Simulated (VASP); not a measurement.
ZrSeS, 6 atoms in the cell. The cell holds a slab with vacuum, 6 atoms: a = 3.750 Å, b = 3.750 Å, c = 24.232 Å, α = 90.00°, β = 90.00°, γ = 120.00°.  The cell isn't the ideal one: the (0 0 1) slab of ZrSeS, cut from the database cell, not relaxed.

* Program: VASP 6.6.1
* Task: work function
* Functional: PBE
* Potentials or basis: VASP PAW PBE potentials, release 64 (Se, Zr_sv, S)
* Cutoff: 520 eV
* k mesh: 8 × 8 × 1
* Occupations: gaussian, width 0.05 eV
* Spin: no spin polarisation
* Dipole correction: yes
* Further INCAR settings: ALGO = Normal; EDIFF = 1e-06

Potentials or basis: VASP PAW PBE potentials, release 64 (Se, Zr_sv, S).

Launch:

```console
$ cat potpaw_PBE.64/Se/POTCAR potpaw_PBE.64/Zr_sv/POTCAR potpaw_PBE.64/S/POTCAR > POTCAR
$ mpirun -np 1 vasp_std > vasp.out
```

Hardware: 1 thread of AMD EPYC 7R13 Processor (Zen 3), on a shared host.

Problem. How long does it take, and how much memory?

Solution. Wall time 2.5 min on 1 thread of AMD EPYC 7R13 Processor (Zen 3), with other jobs on the host, peak memory 0.38 GiB. Counts: scf iterations 26, k points 10.
